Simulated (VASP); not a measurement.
# TaCuN2 (R-3m) in VASP: single point with r2SCAN

Aim: the single point of TaCuN2 with r2SCAN.

Everything below comes from runs of VASP 6.6.1. Logs are shortened: lines on timing, memory, paths and dates and some standing lists are left out, and cuts for length are marked.

## 1. The cell of the first run

The structure is trigonal, space group R-3m (No. 166). The conventional cell has a = 3.209 Å, b = 3.209 Å, c = 17.637 Å, α = 90.00°, β = 90.00°, γ = 120.00°. Ta (site symmetry -3m) has 6 N at 2.13 Å within 2.8 Å. Cu (site symmetry -3m) has 2 N at 1.89 Å within 2.5 Å. Within 2.5 Å of N (site symmetry 3m) lie 1 Cu at 1.89 Å and 3 Ta at 2.13 Å.

## 2. Single point, r2SCAN (13.11 Å³/atom)

Contents of POSCAR:

```
TaCuN2
1.0
    1.6045184130      0.9263691377      5.8791477661
   -1.6045184130      0.9263691377      5.8791477661
    0.0000000000     -1.8527382753      5.8791477661
Ta Cu N
1 1 2
Direct
    0.5000000000      0.5000000000      0.5000000000
    0.0000000000      0.0000000000      0.0000000000
    0.1070863997      0.1070863997      0.1070863997
    0.8929136003      0.8929136003      0.8929136003
```

Contents of INCAR.step1:

```
SYSTEM = TaCuN2
PREC = Accurate
ENCUT = 520
ISMEAR = 0
SIGMA = 0.02
LREAL = .False.
LASPH = .True.
NELM = 80
NBANDS = 24
GGA = PE
ALGO = Normal
EDIFF = 1E-4
LWAVE = .True.
LCHARG = .False.
```

Contents of INCAR.step2:

```
SYSTEM = TaCuN2
PREC = Accurate
ENCUT = 520
EDIFF = 1E-6
ISMEAR = 0
SIGMA = 0.02
LREAL = .False.
LASPH = .True.
NELM = 80
ALGO = Normal
ISIF = 2
LWAVE = .False.
LCHARG = .False.
METAGGA = R2SCAN
LMIXTAU = .True.
NBANDS = 24
ISTART = 1
```

Contents of KPOINTS:

```
regular mesh
0
Gamma
  12 12 12
  0 0 0
```

Potentials or basis: VASP PAW PBE potentials, release 64 (Ta_pv, Cu, N).

The run is started by

```sh
$ cat potpaw_PBE.64/Ta_pv/POTCAR potpaw_PBE.64/Cu/POTCAR potpaw_PBE.64/N/POTCAR > POTCAR
$ cp INCAR.step1 INCAR
$ mpirun -np 1 vasp_std > vasp.out
$ cp INCAR.step2 INCAR
$ mpirun -np 1 vasp_std > vasp.out
```

OUTCAR:

```text
SYSTEM = TaCuN2
   PREC = Accurate
   ENCUT = 520
   EDIFF = 1E-6
   ISMEAR = 0
   LREAL = .False.
   LASPH = .True.
   NELM = 80
   ISIF = 2
   METAGGA = R2SCAN
   ISTART = 1

 ion  position               nearest neighbor table
   1  0.500  0.500  0.500-   3 2.13   3 2.13   4 2.13   4 2.13   3 2.13   4 2.13
   2  0.000  0.000  0.000-   3 1.89   4 1.89
   3  0.107  0.107  0.107-   2 1.89   1 2.13   1 2.13   1 2.13
   4  0.893  0.893  0.893-   2 1.89   1 2.13   1 2.13   1 2.13

  LATTYP: Found a trigonal (rhomboedric) cell.
 ALAT       =     6.1641720914
 COS(alpha) =     0.8644904520

  Lattice vectors:

 A1 = (   1.6045184130,   0.9263691377,   5.8791477661)
 A2 = (  -1.6045184130,   0.9263691377,   5.8791477661)
 A3 = (   0.0000000000,  -1.8527382753,   5.8791477661)

Analysis of symmetry for initial positions (statically):
=====================================================================
 Subroutine PRICEL returns:
 Original cell was already a primitive cell.

 Routine SETGRP: Setting up the symmetry group for a
 trigonal (rhombohedral) supercell.

 Subroutine GETGRP returns: Found 12 space group operations
 (whereof 12 operations were pure point group operations)
 out of a pool of 12 trial point group operations.

The static configuration has the point symmetry D_3d.

Analysis of symmetry for dynamics (positions and initial velocities):
=====================================================================
 Subroutine PRICEL returns:
 Original cell was already a primitive cell.

 Routine SETGRP: Setting up the symmetry group for a
 trigonal (rhombohedral) supercell.

 Subroutine GETGRP returns: Found 12 space group operations
 (whereof 12 operations were pure point group operations)
 out of a pool of 12 trial point group operations.

The dynamic configuration has the point symmetry D_3d.

 Subroutine INISYM returns: Found 12 space group operations
 (whereof 12 operations are pure point group operations),
 and found     1 'primitive' translations

----------------------------------------------------------------------------------------

                                     Primitive cell

  volume of cell :      52.4318

  direct lattice vectors                    reciprocal lattice vectors
     1.604518413  0.926369138  5.879147766     0.311619983  0.179913881  0.056697560
    -1.604518413  0.926369138  5.879147766    -0.311619983  0.179913881  0.056697560
     0.000000000 -1.852738275  5.879147766     0.000000000 -0.359827762  0.056697560

  length of vectors
     6.164172091  6.164172091  6.164172091     0.364267253  0.364267253  0.364267253

  position of ions in fractional coordinates (direct lattice)
     0.500000000  0.500000000  0.500000000
     0.000000000  0.000000000  0.000000000
     0.107086400  0.107086400  0.107086400
     0.892913600  0.892913600  0.892913600

  ion indices of the primitive-cell ions
   primitive index   ion index
                 1           1
                 2           2
                 3           3
                 4           4

----------------------------------------------------------------------------------------

 KPOINTS: regular mesh

Automatic generation of k-mesh.
 Grid dimensions read from file:
 generate k-points for:   12   12   12

 Generating k-lattice:

  Cartesian coordinates                     Fractional coordinates (reciprocal lattice)
     0.025968332  0.014992823  0.004724797     0.083333333 -0.000000000 -0.000000000
    -0.025968332  0.014992823  0.004724797    -0.000000000  0.083333333 -0.000000000
     0.000000000 -0.029985647  0.004724797    -0.000000000 -0.000000000  0.083333333

  Length of vectors
     0.030355604  0.030355604  0.030355604

  Shift w.r.t. Gamma in fractional coordinates (k-lattice)
     0.000000000  0.000000000  0.000000000

 Subroutine IBZKPT returns following result:
 ===========================================

 Found    189 irreducible k-points:

 Following reciprocal coordinates:
            Coordinates               Weight
  0.000000  0.000000  0.000000      1.000000
  0.083333 -0.000000 -0.000000      6.000000
  0.166667 -0.000000 -0.000000      6.000000
  0.250000  0.000000 -0.000000      6.000000
  0.333333 -0.000000 -0.000000      6.000000
  0.416667 -0.000000 -0.000000      6.000000
[... 16 lines left out ...]
  0.500000  0.166667 -0.000000     12.000000
 -0.416667  0.166667 -0.000000     12.000000
 [... further k-points ...]
   k-points           NKPTS =    189   k-points in BZ     NKDIM =    189   number of bands    NBANDS=     24
   number of dos      NEDOS =    301   number of ions     NIONS =      4
   total plane-waves  NPLWV = 110592
   dimension x,y,z NGX =    48 NGY =   48 NGZ =   48
   dimension x,y,z NGXF=    96 NGYF=   96 NGZF=   96
   ions per type =               1   1   2
   NGX,Y,Z   is equivalent  to a cutoff of  12.95, 12.95, 12.95 a.u.
   NGXF,Y,Z  is equivalent  to a cutoff of  25.89, 25.89, 25.89 a.u.
 SYSTEM =  TaCuN2
   PREC   = accura    normal or accurate (medium, high low for compatibility)
   ISTART =      1    job   : 0-new  1-cont  2-samecut
   ICHARG =      0    charge: 1-file 2-atom 10-const
   ISPIN  =      1    spin polarized calculation?
   LNONCOLLINEAR =      F non collinear calculations
   LSORBIT =      F    spin-orbit coupling
   LASPH  =      T    aspherical Exc in radial PAW
   ENCUT  =  520.0 eV  38.22 Ry    6.18 a.u.  11.46 11.46 11.46*2*pi/ulx,y,z
   NELM   =     80;   NELMIN=  2; NELMDL=  0     # of ELM steps
   EDIFF  = 0.1E-05   stopping-criterion for ELM
   LREAL  =      F    real-space projection
   EDIFFG = 0.1E-04   stopping-criterion for IOM
   NSW    =      0    number of steps for IOM
   IBRION =     -1    ionic relax: 0-MD 1-quasi-New 2-CG
   NFREE  =      0    steps in history (QN), initial steepest desc. (CG)
   ISIF   =      2    stress and relaxation
   ISYM   =      2    0-nonsym 1-usesym 2-fastsym
   POTIM  = 0.5000    time-step for ionic-motion
   TEBEG  =    0.0;   TEEND  =   0.0 temperature during run
   PSTRESS=    0.0 pullay stress
   NELECT =      32.0000    total number of electrons
   NUPDOWN=      -1.0000    fix difference up-down
   EMIN   =  10.00;   EMAX   =-10.00  energy-range for DOS
   EFERMI =   0.00;   METHOD = LEGACY
   ISMEAR =     0;   SIGMA  =   0.02  broadening in eV -4-tet -1-fermi 0-gaus
   EFERMI_NEDOS =   21; number of points for ismear=-14 and -15
   IALGO  =     38    algorithm
   IMIX   =      4    mixing-type and parameters
     AMIX     =   0.40;   BMIX     =  1.00
     AMIX_MAG =   1.60;   BMIX_MAG =  1.00
  volume/ion in A,a.u.               =      13.11        88.46
  Fermi-wavevector in a.u.,A,eV,Ry     =   1.388652  2.624171 26.236846  1.928354
  Thomas-Fermi vector in A             =   2.512757
   LORBIT       =      0    0 simple, 1 ext, 2 COOP (PROOUT), +10 PAW based schemes
   METAGGA = R2SCAN    functional components
   LHFCALC =     F    Hartree Fock is set to
   AEXX    =    0.0000 exact exchange contribution
   IVDW    =     0    specifies the selected vdW correction
   LEPSILON=     F    determine dielectric tensor
   LRPA    =     F    only Hartree local field effects (RPA)
 non-spin polarized calculation
 Gauss-broadening in eV      SIGMA  =   0.02
  energy-cutoff  :      520.00
  volume of cell :       52.43
 maximum number of plane-waves:      1432
 NGX is ok and might be reduce to    48
   NGX = 23   NGY = 23   NGZ = 23

 number of electron      32.0000005 magnetization

 Free energy of the ion-electron system (eV)
  ---------------------------------------------------
  ext. energy  EPLUGINS =         0.00000000
  ---------------------------------------------------
  free energy    TOTEN  =       -80.44957477 eV

  energy without entropy =      -80.44957477  energy(sigma->0) =      -80.44957477

 E-fermi :   4.5578     XC(G=0): -11.9400

 val. band max:        4.4374915023   @ k =   0.5000   0.5000   0.5000
 cond. band min:       5.2905603173   @ k =   0.5000   0.0000  -0.0000
 fundamental gap:      0.8530688151
 Fermi energy:         4.5578356448

 k-point     1 :       0.0000    0.0000    0.0000
  band No.  band energies     occupation
      1     -32.4392      2.00000
      2     -32.1461      2.00000
      3     -32.1461      2.00000
      4     -12.4046      2.00000
      5      -9.8145      2.00000
      6      -2.8983      2.00000
[... 16 lines left out ...]
     23      12.4177      0.00000
     24      14.1098      0.00000

 k-point     2 :       0.0833   -0.0000   -0.0000
  band No.  band energies     occupation
      1     -32.4331      2.00000
      2     -32.1807      2.00000
      3     -32.1535      2.00000
      4     -12.2824      2.00000
      5      -9.8850      2.00000
      6      -2.7771      2.00000
[... 16 lines left out ...]
     23      13.3562      0.00000
     24      14.1110      0.00000

 k-point     3 :       0.1667   -0.0000   -0.0000
  band No.  band energies     occupation
      1     -32.4165      2.00000
      2     -32.2739      2.00000
      3     -32.1735      2.00000
      4     -11.9447      2.00000
      5     -10.0698      2.00000
      6      -2.4342      2.00000
[... 16 lines left out ...]
     23      14.1142      0.00000
     24      14.2629      0.00000
[... 514 lines left out ...]
 k-point    23 :       0.5000    0.1667   -0.0000
  band No.  band energies     occupation
      1     -32.5770      2.00000
      2     -32.3477      2.00000
      3     -32.3204      2.00000
      4     -10.7781      2.00000
      5     -10.3651      2.00000
      6      -1.6617      2.00000
[... 16 lines left out ...]
     23      13.1267      0.00000
     24      14.1766      0.00000

 k-point    24 :      -0.4167    0.1667   -0.0000
  band No.  band energies     occupation
      1     -32.5978      2.00000
      2     -32.3409      2.00000
      3     -32.3350      2.00000
      4     -10.8288      2.00000
      5     -10.2229      2.00000
      6      -1.8533      2.00000
[... 16 lines left out ...]
     23      12.8759      0.00000
     24      14.2528      0.00000

 [... further k-points ...]

------------------------ aborting loop because EDIFF is reached ----------------------------------------

  FORCE on cell =-STRESS in cart. coord.  units (eV):
  Direction    XX          YY          ZZ          XY          YZ          ZX
  --------------------------------------------------------------------------------------
  -------------------------------------------------------------------------------------
  Total       -3.4366404     -3.4366404     -3.2556845     -0.0000000     -0.0000000      0.0000000
  in kB     -105.0147395   -105.0147395    -99.4852017     -0.0000000     -0.0000000      0.0000000
  external PRESSURE =    -103.1715602 kB  Pullay stress =       0.0000000 kB

 VOLUME and BASIS-vectors are now :
 -----------------------------------------------------------------------------
  energy-cutoff  :      520.00
  volume of cell :       52.43
      direct lattice vectors                 reciprocal lattice vectors
     1.604518413  0.926369138  5.879147766     0.311619983  0.179913881  0.056697560
    -1.604518413  0.926369138  5.879147766    -0.311619983  0.179913881  0.056697560
     0.000000000 -1.852738275  5.879147766     0.000000000 -0.359827762  0.056697560

 POSITION                                       TOTAL-FORCE (eV/Angst)
 -----------------------------------------------------------------------------------
      0.00000      0.00000      8.81872         0.000000      0.000000      0.000000
      0.00000      0.00000      0.00000        -0.000000      0.000000     -0.000000
      0.00000      0.00000      1.88873         0.000000     -0.000000     -0.015457
      0.00000      0.00000     15.74871         0.000000      0.000000      0.015457
 -----------------------------------------------------------------------------------
    total drift:                               -0.000000     -0.000000      0.000000

  FREE ENERGIE OF THE ION-ELECTRON SYSTEM (eV)
  ---------------------------------------------------
  free  energy   TOTEN  =       -80.4495747748 eV

  energy  without entropy=      -80.4495747748  energy(sigma->0) =      -80.44957477
```

Run time: 62 min. Hardware: 1 thread of Intel Xeon Platinum 8259CL at 2.50GHz (Skylake/Cascade Lake), shared host; peak memory 0.53 GiB.

Results:

| Property | Result |
| --- | --- |
| Free energy | -80.4496 eV |
| Pressure | -10.3 GPa |
| Largest force | 0.015 eV/Å |
| Band gap on the k mesh | 0.85 eV (least direct gap 1.09 eV) |

Forces in eV/Å, atoms in the order of the input:
```
Ta   0.000  0.000  0.000
Cu   0.000  0.000  0.000
N    0.000  0.000 -0.015
N    0.000  0.000  0.015
```

Caveat: the cell stands under tension; the PAW data sets were made with another functional, which shifts forces and pressure a little; spin-orbit coupling is left out, which moves the levels of the heavy elements. A k mesh can miss the band edges.
